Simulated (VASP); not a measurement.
# Hf4Ir11 (a cell with a defect) in VASP: single point with r2SCAN

Aim: the single point of Hf4Ir11 (a cell with a defect) with r2SCAN.

Program: VASP 6.6.1. These are calculated values, not measurements. Logs are shortened: lines on timing, memory, paths and dates and some standing lists are left out, and cuts for length are marked.

## Step 1: The cell of the first run

The cell holds a defect, 15 atoms: a = 7.852 Å, b = 7.852 Å, c = 3.926 Å, α = 90.00°, β = 90.00°, γ = 90.00°.

## Step 2: Single point, r2SCAN

Input file POSCAR:

```
Hf4Ir11
1.0
    7.8520000000      0.0000000000      0.0000000000
    0.0000000000      7.8520000000      0.0000000000
    0.0000000000      0.0000000000      3.9260000000
Hf Ir
4 11
Direct
    0.0022148760      0.0022148760      0.0000000000
    0.0022148760      0.4977851240      0.0000000000
    0.4977851240      0.0022148760      0.0000000000
    0.4977851240      0.4977851240      0.0000000000
    0.0060683179      0.2500000000      0.5000000000
    0.2500000000      0.0060683179      0.5000000000
   -0.0027903153      0.7500000000      0.5000000000
    0.2500000000      0.4939316821      0.5000000000
    0.2500000000      0.7500000000      0.0000000000
    0.4939316821      0.2500000000      0.5000000000
    0.7500000000     -0.0027903153      0.5000000000
    0.7500000000      0.2500000000      0.0000000000
    0.5027903153      0.7500000000      0.5000000000
    0.7500000000      0.5027903153      0.5000000000
    0.7500000000      0.7500000000      0.0000000000
```

Input file INCAR.step1:

```
PREC     = Accurate       # precision mode
ENCUT    = 440            # plane-wave cutoff, eV
ISMEAR   = -1             # smearing method
SIGMA    = 0.1            # smearing width, eV
LREAL    = False          # projectors in reciprocal space
LASPH    = True           # aspherical terms in the spheres
NELM     = 120            # most SCF steps
NBANDS   = 82             # bands
GGA      = PE             # functional
ALGO     = Normal         # electronic algorithm
EDIFF    = 1E-5           # SCF threshold, eV
LWAVE    = True           # write WAVECAR
LCHARG   = False          # write CHGCAR
GGA_COMPAT= False
```

Input file INCAR.step2:

```
PREC     = Accurate       # precision mode
ENCUT    = 440            # plane-wave cutoff, eV
EDIFF    = 1E-6           # SCF threshold, eV
ISMEAR   = -1             # smearing method
SIGMA    = 0.1            # smearing width, eV
LREAL    = False          # projectors in reciprocal space
LASPH    = True           # aspherical terms in the spheres
NELM     = 120            # most SCF steps
ALGO     = Normal         # electronic algorithm
ISIF     = 2              # what is computed and relaxed
LWAVE    = False          # write WAVECAR
LCHARG   = True           # write CHGCAR
METAGGA  = R2SCAN         # meta-GGA
LMIXTAU  = True         
LELF     = True           # ELF
LVHAR    = True         
NBANDS   = 82             # bands
ISTART   = 1            
GGA_COMPAT= False
```

Input file KPOINTS:

```
regular mesh
0
Gamma
  2 2 4
```

Potentials or basis: VASP PAW PBE potentials, release 64 (Hf_pv, Ir).

Command:

```
> cat potpaw_PBE.64/Hf_pv/POTCAR potpaw_PBE.64/Ir/POTCAR > POTCAR
> cp INCAR.step1 INCAR
> mpirun -np 1 vasp_std > vasp.out
> cp INCAR.step2 INCAR
> mpirun -np 1 vasp_std > vasp.out
```

OUTCAR:

```text
PREC = Accurate
   ENCUT = 440
   EDIFF = 1E-6
   ISMEAR = -1
   LREAL = False
   LASPH = True
   NELM = 120
   ISIF = 2
   METAGGA = R2SCAN
   ISTART = 1

 ion  position               nearest neighbor table
   1  0.002  0.002  0.000-   5 2.76   6 2.76   5 2.76   6 2.76   9 2.78  12 2.78  11 2.79   7 2.79
                             7 2.79  11 2.79  15 2.80
   2  0.002  0.498  0.000-   5 2.76   8 2.76   5 2.76   8 2.76   9 2.78  12 2.78   7 2.79   7 2.79
                            14 2.79  14 2.79  15 2.80
   3  0.498  0.002  0.000-   6 2.76  10 2.76   6 2.76  10 2.76   9 2.78  12 2.78  11 2.79  13 2.79
                            11 2.79  13 2.79  15 2.80
   4  0.498  0.498  0.000-   8 2.76  10 2.76   8 2.76  10 2.76   9 2.78  12 2.78  13 2.79  14 2.79
                            13 2.79  14 2.79  15 2.80
   5  0.006  0.250  0.500-   6 2.71   8 2.71   1 2.76   2 2.76   1 2.76   2 2.76  12 2.81  12 2.81
                            14 2.83  11 2.83
   6  0.250  0.006  0.500-   5 2.71  10 2.71   1 2.76   3 2.76   1 2.76   3 2.76   9 2.81   9 2.81
                            13 2.83   7 2.83
   7  0.997  0.750  0.500-  11 2.75  14 2.75  15 2.76  15 2.76   1 2.79   1 2.79   2 2.79   2 2.79
                             9 2.79   9 2.79   6 2.83   8 2.83
   8  0.250  0.494  0.500-   5 2.71  10 2.71   2 2.76   4 2.76   2 2.76   4 2.76   9 2.81   9 2.81
                            13 2.83   7 2.83
   9  0.250  0.750  0.000-   1 2.78   2 2.78   3 2.78   4 2.78   7 2.79  13 2.79   7 2.79  13 2.79
                             6 2.81   8 2.81   8 2.81   6 2.81
  10  0.494  0.250  0.500-   6 2.71   8 2.71   3 2.76   4 2.76   3 2.76   4 2.76  12 2.81  12 2.81
                            14 2.83  11 2.83
  11  0.750  0.997  0.500-   7 2.75  13 2.75  15 2.76  15 2.76   1 2.79   1 2.79   3 2.79   3 2.79
                            12 2.79  12 2.79  10 2.83   5 2.83
  12  0.750  0.250  0.000-   1 2.78   2 2.78   3 2.78   4 2.78  11 2.79  14 2.79  11 2.79  14 2.79
                             5 2.81  10 2.81   5 2.81  10 2.81
  13  0.503  0.750  0.500-  11 2.75  14 2.75  15 2.76  15 2.76   3 2.79   3 2.79   4 2.79   4 2.79
                             9 2.79   9 2.79   6 2.83   8 2.83
  14  0.750  0.503  0.500-   7 2.75  13 2.75  15 2.76  15 2.76   2 2.79   2 2.79   4 2.79   4 2.79
                            12 2.79  12 2.79  10 2.83   5 2.83
  15  0.750  0.750  0.000-   7 2.76  11 2.76  13 2.76  14 2.76   7 2.76  11 2.76  13 2.76  14 2.76
                             1 2.80   2 2.80   3 2.80   4 2.80

  LATTYP: Found a simple tetragonal cell.
 ALAT       =     7.8520000000
 C/A-ratio  =     0.5000000000

  Lattice vectors:

 A1 = (   7.8520000000,   0.0000000000,   0.0000000000)
 A2 = (   0.0000000000,   7.8520000000,   0.0000000000)
 A3 = (   0.0000000000,   0.0000000000,   3.9260000000)

Analysis of symmetry for initial positions (statically):
=====================================================================
 Subroutine PRICEL returns:
 Original cell was already a primitive cell.

 Routine SETGRP: Setting up the symmetry group for a
 simple tetragonal supercell.

 Subroutine GETGRP returns: Found 16 space group operations
 (whereof  4 operations were pure point group operations)
 out of a pool of 16 trial point group operations.

The static configuration has the point symmetry C_2v.
 The point group associated with its full space group is D_4h.

Analysis of symmetry for dynamics (positions and initial velocities):
=====================================================================
 Subroutine PRICEL returns:
 Original cell was already a primitive cell.

 Routine SETGRP: Setting up the symmetry group for a
 simple tetragonal supercell.

 Subroutine GETGRP returns: Found 16 space group operations
 (whereof  4 operations were pure point group operations)
 out of a pool of 16 trial point group operations.

The dynamic configuration has the point symmetry C_2v.
 The point group associated with its full space group is D_4h.

 Subroutine INISYM returns: Found 16 space group operations
 (whereof  4 operations are pure point group operations),
 and found     1 'primitive' translations

----------------------------------------------------------------------------------------

                                     Primitive cell

  volume of cell :     242.0532

  direct lattice vectors                    reciprocal lattice vectors
     7.852000000  0.000000000  0.000000000     0.127356088  0.000000000  0.000000000
     0.000000000  7.852000000  0.000000000     0.000000000  0.127356088  0.000000000
     0.000000000  0.000000000  3.926000000     0.000000000  0.000000000  0.254712175
[... 46 lines left out ...]

 Generating k-lattice:

  Cartesian coordinates                     Fractional coordinates (reciprocal lattice)
     0.063678044  0.000000000  0.000000000     0.500000000  0.000000000  0.000000000
     0.000000000  0.063678044  0.000000000     0.000000000  0.500000000  0.000000000
     0.000000000  0.000000000  0.063678044     0.000000000  0.000000000  0.250000000

  Length of vectors
     0.063678044  0.063678044  0.063678044

  Shift w.r.t. Gamma in fractional coordinates (k-lattice)
     0.000000000  0.000000000  0.000000000

 Subroutine IBZKPT returns following result:
 ===========================================

 Found      9 irreducible k-points:

 Following reciprocal coordinates:
            Coordinates               Weight
  0.000000  0.000000  0.000000      1.000000
  0.500000  0.000000  0.000000      2.000000
  0.500000  0.500000  0.000000      1.000000
  0.000000  0.000000  0.250000      2.000000
  0.500000  0.000000  0.250000      4.000000
  0.500000  0.500000  0.250000      2.000000
  0.000000  0.000000  0.500000      1.000000
  0.500000  0.000000  0.500000      2.000000
  0.500000  0.500000  0.500000      1.000000
   k-points           NKPTS =      9   k-points in BZ     NKDIM =      9   number of bands    NBANDS=     82
   number of dos      NEDOS =    301   number of ions     NIONS =     15
   total plane-waves  NPLWV =  81648
   dimension x,y,z NGX =    54 NGY =   54 NGZ =   28
   dimension x,y,z NGXF=   108 NGYF=  108 NGZF=   56
   ions per type =               4  11
   NGX,Y,Z   is equivalent  to a cutoff of  11.43, 11.43, 11.86 a.u.
   NGXF,Y,Z  is equivalent  to a cutoff of  22.87, 22.87, 23.71 a.u.
 SYSTEM =  unknown system
   PREC   = accura    normal or accurate (medium, high low for compatibility)
   ISTART =      1    job   : 0-new  1-cont  2-samecut
   ICHARG =      0    charge: 1-file 2-atom 10-const
   ISPIN  =      1    spin polarized calculation?
   LNONCOLLINEAR =      F non collinear calculations
   LSORBIT =      F    spin-orbit coupling
   LASPH  =      T    aspherical Exc in radial PAW
   ENCUT  =  440.0 eV  32.34 Ry    5.69 a.u.  13.43 13.43  6.71*2*pi/ulx,y,z
   NELM   =    120;   NELMIN=  2; NELMDL=  0     # of ELM steps
   EDIFF  = 0.1E-05   stopping-criterion for ELM
   LREAL  =      F    real-space projection
   EDIFFG = 0.1E-04   stopping-criterion for IOM
   NSW    =      0    number of steps for IOM
   IBRION =     -1    ionic relax: 0-MD 1-quasi-New 2-CG
   NFREE  =      0    steps in history (QN), initial steepest desc. (CG)
   ISIF   =      2    stress and relaxation
   ISYM   =      2    0-nonsym 1-usesym 2-fastsym
   POTIM  = 0.5000    time-step for ionic-motion
   TEBEG  =    0.0;   TEEND  =   0.0 temperature during run
   PSTRESS=    0.0 pullay stress
   NELECT =     139.0000    total number of electrons
   NUPDOWN=      -1.0000    fix difference up-down
   EMIN   =  10.00;   EMAX   =-10.00  energy-range for DOS
   EFERMI =   0.00;   METHOD = LEGACY
   ISMEAR =    -1;   SIGMA  =   0.10  broadening in eV -4-tet -1-fermi 0-gaus
   EFERMI_NEDOS =   21; number of points for ismear=-14 and -15
   IALGO  =     38    algorithm
   IMIX   =      4    mixing-type and parameters
     AMIX     =   0.40;   BMIX     =  1.00
     AMIX_MAG =   1.60;   BMIX_MAG =  1.00
  volume/ion in A,a.u.               =      16.14       108.90
  Fermi-wavevector in a.u.,A,eV,Ry     =   1.360743  2.571432 25.192844  1.851622
  Thomas-Fermi vector in A             =   2.487379
   LORBIT       =      0    0 simple, 1 ext, 2 COOP (PROOUT), +10 PAW based schemes
   METAGGA = R2SCAN    functional components
   LHFCALC =     F    Hartree Fock is set to
   AEXX    =    0.0000 exact exchange contribution
   IVDW    =     0    specifies the selected vdW correction
   LEPSILON=     F    determine dielectric tensor
   LRPA    =     F    only Hartree local field effects (RPA)
 non-spin polarized calculation
  energy-cutoff  :      440.00
  volume of cell :      242.05
 maximum number of plane-waves:      5090
 NGX is ok and might be reduce to    54
   NGX = 27   NGY = 27   NGZ = 13

 number of electron     139.0000006 magnetization

 Free energy of the ion-electron system (eV)
  ---------------------------------------------------
  ext. energy  EPLUGINS =         0.00000000
  ---------------------------------------------------
  free energy    TOTEN  =      -767.82156539 eV

  energy without entropy =     -767.44463699  energy(sigma->0) =     -767.63310119

 E-fermi :   7.6068     XC(G=0): -14.1812

 val. band max:        7.5721531675   @ k =   0.5000   0.0000   0.0000
 cond. band min:       7.6275399415   @ k =   0.0000   0.0000   0.0000
 fundamental gap:      0.0553867741
 Fermi energy:         7.6067869843

 k-point     1 :       0.0000    0.0000    0.0000
  band No.  band energies     occupation
      1     -23.8275      2.00000
      2     -23.8245      2.00000
      3     -23.8069      2.00000
      4     -23.8069      2.00000
      5     -23.7529      2.00000
      6     -23.7502      2.00000
[... 745 lines left out ...]
     80      10.2350      0.00000
     81      10.8042      0.00000
 [bands above 81 left out]

------------------------ aborting loop because EDIFF is reached ----------------------------------------

  FORCE on cell =-STRESS in cart. coord.  units (eV):
  Direction    XX          YY          ZZ          XY          YZ          ZX
  --------------------------------------------------------------------------------------
  -------------------------------------------------------------------------------------
  Total       -0.9013872     -0.9013872     -2.2077370      0.0000000     -0.0000000     -0.0000000
  in kB       -5.9663827     -5.9663827    -14.6132575      0.0000000     -0.0000000     -0.0000000
  external PRESSURE =      -8.8486743 kB  Pullay stress =       0.0000000 kB

 VOLUME and BASIS-vectors are now :
 -----------------------------------------------------------------------------
  energy-cutoff  :      440.00
  volume of cell :      242.05
      direct lattice vectors                 reciprocal lattice vectors
     7.852000000  0.000000000  0.000000000     0.127356088  0.000000000  0.000000000
     0.000000000  7.852000000  0.000000000     0.000000000  0.127356088  0.000000000
     0.000000000  0.000000000  3.926000000     0.000000000  0.000000000  0.254712175

 POSITION                                       TOTAL-FORCE (eV/Angst)
 -----------------------------------------------------------------------------------
      0.01739      0.01739      0.00000        -0.016775     -0.016775      0.000000
      0.01739      3.90861      0.00000        -0.016775      0.016775      0.000000
      3.90861      0.01739      0.00000         0.016775     -0.016775     -0.000000
      3.90861      3.90861      0.00000         0.016775      0.016775      0.000000
      0.04765      1.96300      1.96300         0.037614     -0.000000      0.000000
      1.96300      0.04765      1.96300         0.000000      0.037614      0.000000
      7.83009      5.88900      1.96300         0.041550     -0.000000      0.000000
      1.96300      3.87835      1.96300         0.000000     -0.037614      0.000000
      1.96300      5.88900      0.00000         0.000000     -0.000000      0.000000
      3.87835      1.96300      1.96300        -0.037614     -0.000000      0.000000
      5.88900      7.83009      1.96300         0.000000      0.041550     -0.000000
      5.88900      1.96300      0.00000         0.000000     -0.000000      0.000000
      3.94791      5.88900      1.96300        -0.041550     -0.000000      0.000000
      5.88900      3.94791      1.96300         0.000000     -0.041550     -0.000000
      5.88900      5.88900      0.00000         0.000000     -0.000000      0.000000
 -----------------------------------------------------------------------------------
    total drift:                                0.000000      0.000000     -0.000000

  FREE ENERGIE OF THE ION-ELECTRON SYSTEM (eV)
  ---------------------------------------------------
  free  energy   TOTEN  =      -767.8215653907 eV

  energy  without entropy=     -767.4446369899  energy(sigma->0) =     -767.63310119
```

Wall time 6.8 min (1 thread of AMD EPYC 9R45 (Zen 5), shared host); peak memory 0.33 GiB.

What came out:

| Item | Value |
| --- | --- |
| Free energy | -767.8216 eV |
| Pressure | -0.9 GPa |
| Largest force | 0.042 eV/Å |
| Band gap on the k mesh | zero (an odd number of electrons rules out a gap without spin polarisation) |

Forces in eV/Å, atoms in the order of the input:
```
Hf  -0.017 -0.017  0.000
Hf  -0.017  0.017  0.000
Hf   0.017 -0.017  0.000
Hf   0.017  0.017  0.000
Ir   0.038  0.000  0.000
Ir   0.000  0.038  0.000
Ir   0.042  0.000  0.000
Ir   0.000 -0.038  0.000
Ir   0.000  0.000  0.000
Ir  -0.038  0.000  0.000
Ir   0.000  0.042  0.000
Ir   0.000  0.000  0.000
Ir  -0.042  0.000  0.000
Ir   0.000 -0.042  0.000
Ir   0.000  0.000  0.000
```

Caveat: the k points lie up to 0.40 Å⁻¹ apart, too coarse for converged energies and pressures of a metal; the PAW data sets were made with another functional, which shifts forces and pressure a little; spin-orbit coupling is left out, which moves the levels of the heavy elements.

The gap in the log of VASP goes by the Fermi energy; the results here count the filled bands.